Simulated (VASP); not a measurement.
# BW2 (I4/mcm) in VASP: notebook, part 2 of 2

VASP 6.6.1.

### Step 3. Single point, r2SCAN

Input file POSCAR:

```
BW2
1.0
   -2.7109606770      2.7109606770      2.3220721113
    2.7109606770     -2.7109606770      2.3220721113
    2.7109606770      2.7109606770     -2.3220721113
B W
2 4
Direct
    0.2500000000      0.2500000000      0.0000000000
    0.7500000000      0.7500000000      0.0000000000
    0.6695111382      0.1695111382      0.8390222764
    0.1695111382      0.3304888618      0.5000000000
    0.3304888618      0.8304888618      0.1609777236
    0.8304888618      0.6695111382      0.5000000000
```

Input file INCAR.step1:

```
PREC     = Accurate       # precision mode
ENCUT    = 550            # plane-wave cutoff, eV
ISMEAR   = -1             # smearing method
SIGMA    = 0.1            # smearing width, eV
LREAL    = False          # projectors in reciprocal space
LASPH    = True           # aspherical terms in the spheres
NELM     = 120            # most SCF steps
NBANDS   = 40             # bands
GGA      = PE             # functional
ALGO     = Normal         # electronic algorithm
EDIFF    = 1E-5           # SCF threshold, eV
LWAVE    = True           # write WAVECAR
LCHARG   = False          # write CHGCAR
GGA_COMPAT= False
```

Input file INCAR.step2:

```
PREC     = Accurate       # precision mode
ENCUT    = 550            # plane-wave cutoff, eV
EDIFF    = 1E-6           # SCF threshold, eV
ISMEAR   = -1             # smearing method
SIGMA    = 0.1            # smearing width, eV
LREAL    = False          # projectors in reciprocal space
LASPH    = True           # aspherical terms in the spheres
NELM     = 120            # most SCF steps
ALGO     = Normal         # electronic algorithm
ISIF     = 2              # what is computed and relaxed
LWAVE    = False          # write WAVECAR
LCHARG   = False          # write CHGCAR
METAGGA  = R2SCAN         # meta-GGA
LMIXTAU  = True         
NBANDS   = 40             # bands
ISTART   = 1            
GGA_COMPAT= False
```

Input file KPOINTS:

```
regular mesh
0
Gamma
  10 10 10
```

Potentials or basis: VASP PAW PBE potentials, release 64 (B, W_sv).

Run with:

```
> cat potpaw_PBE.64/B/POTCAR potpaw_PBE.64/W_sv/POTCAR > POTCAR
> cp INCAR.step1 INCAR
> mpirun -np 1 vasp_std > vasp.out
> cp INCAR.step2 INCAR
> mpirun -np 1 vasp_std > vasp.out
```

OUTCAR:

```text
PREC = Accurate
   ENCUT = 550
   EDIFF = 1E-6
   ISMEAR = -1
   LREAL = False
   LASPH = True
   NELM = 120
   ISIF = 2
   METAGGA = R2SCAN
   ISTART = 1

 ion  position               nearest neighbor table
   1  0.250  0.250  0.000-   6 2.32   5 2.32   3 2.32   4 2.32   5 2.32   4 2.32   6 2.32   3 2.32

   2  0.750  0.750  0.000-   5 2.32   4 2.32   3 2.32   5 2.32   6 2.32   6 2.32   3 2.32   4 2.32

   3  0.670  0.170  0.839-   1 2.32   2 2.32   1 2.32   2 2.32   5 2.60   5 2.63   5 2.63   4 2.85
                             6 2.85   6 2.85   4 2.85   6 2.96   4 2.96   4 2.96   6 2.96
   4  0.170  0.330  0.500-   2 2.32   1 2.32   1 2.32   2 2.32   6 2.60   6 2.63   6 2.63   5 2.85
                             5 2.85   3 2.85   3 2.85   3 2.96   3 2.96   5 2.96   5 2.96
   5  0.330  0.830  0.161-   1 2.32   2 2.32   1 2.32   2 2.32   3 2.60   3 2.63   3 2.63   4 2.85
                             6 2.85   6 2.85   4 2.85   4 2.96   6 2.96   4 2.96   6 2.96
   6  0.830  0.670  0.500-   1 2.32   2 2.32   2 2.32   1 2.32   4 2.60   4 2.63   4 2.63   3 2.85
                             5 2.85   5 2.85   3 2.85   3 2.96   3 2.96   5 2.96   5 2.96

  LATTYP: Found a body centered tetragonal cell.
 ALAT       =     5.4219213540
 C/A-ratio  =     0.8565495365

  Lattice vectors:

[... 194 lines left out ...]

 k-point     1 :       0.0000    0.0000    0.0000
  band No.  band energies     occupation
      1     -63.5516      2.00000
      2     -63.4148      2.00000
      3     -63.3087      2.00000
      4     -63.3087      2.00000
      5     -27.6769      2.00000
      6     -27.5835      2.00000
[... 1021 lines left out ...]
     39      16.9667      0.00000
     40      17.5312      0.00000

 [... further k-points ...]

------------------------ aborting loop because EDIFF is reached ----------------------------------------

  FORCE on cell =-STRESS in cart. coord.  units (eV):
  Direction    XX          YY          ZZ          XY          YZ          ZX
  --------------------------------------------------------------------------------------
  -------------------------------------------------------------------------------------
  Total       13.5599305     13.5599305     13.5675088      0.0000000     -0.0000000      0.0000000
  in kB      318.2628276    318.2628276    318.4406957      0.0000000     -0.0000000      0.0000000
  external PRESSURE =     318.3221170 kB  Pullay stress =       0.0000000 kB

 VOLUME and BASIS-vectors are now :
 -----------------------------------------------------------------------------
  energy-cutoff  :      550.00
  volume of cell :       68.26
      direct lattice vectors                 reciprocal lattice vectors
    -2.710960677  2.710960677  2.322072111     0.000000000  0.184436464  0.215324924
     2.710960677 -2.710960677  2.322072111     0.184436464  0.000000000  0.215324924
     2.710960677  2.710960677 -2.322072111     0.184436464  0.184436464  0.000000000

 POSITION                                       TOTAL-FORCE (eV/Angst)
 -----------------------------------------------------------------------------------
      0.00000      0.00000      1.16104        -0.000000      0.000000      0.000000
      0.00000      0.00000      3.48311        -0.000000      0.000000      0.000000
      0.91908      3.63004     -0.00000         0.006777      0.006777      0.000000
      1.79188      0.91908      0.00000        -0.006777      0.006777     -0.000000
      1.79188     -0.91908      2.32207        -0.006777     -0.006777     -0.000000
      0.91908      1.79188      2.32207         0.006777     -0.006777     -0.000000
 -----------------------------------------------------------------------------------
    total drift:                                0.000000      0.000000     -0.000000

  FREE ENERGIE OF THE ION-ELECTRON SYSTEM (eV)
  ---------------------------------------------------
  free  energy   TOTEN  =      -221.1703072004 eV

  energy  without entropy=     -221.0738021671  energy(sigma->0) =     -221.12205468
```

Wall time 16 min (1 thread of Oxide Virtual Turin-like, shared host); peak memory 0.34 GiB.

What came out:

* Free energy: -221.1703 eV
* Pressure: 31.8 GPa
* Largest force: 0.010 eV/Å
* Band gap on the k mesh: zero (bands 31 and 32 overlap by 1.10 eV)

Forces in eV/Å, atoms in the order of the input:
```
B    0.000  0.000  0.000
B    0.000  0.000  0.000
W    0.007  0.007  0.000
W   -0.007  0.007  0.000
W   -0.007 -0.007  0.000
W    0.007 -0.007  0.000
```

Caveat: the cell stands under pressure; the PAW data sets were made with another functional, which shifts forces and pressure a little; spin-orbit coupling is left out, which moves the levels of the heavy elements.
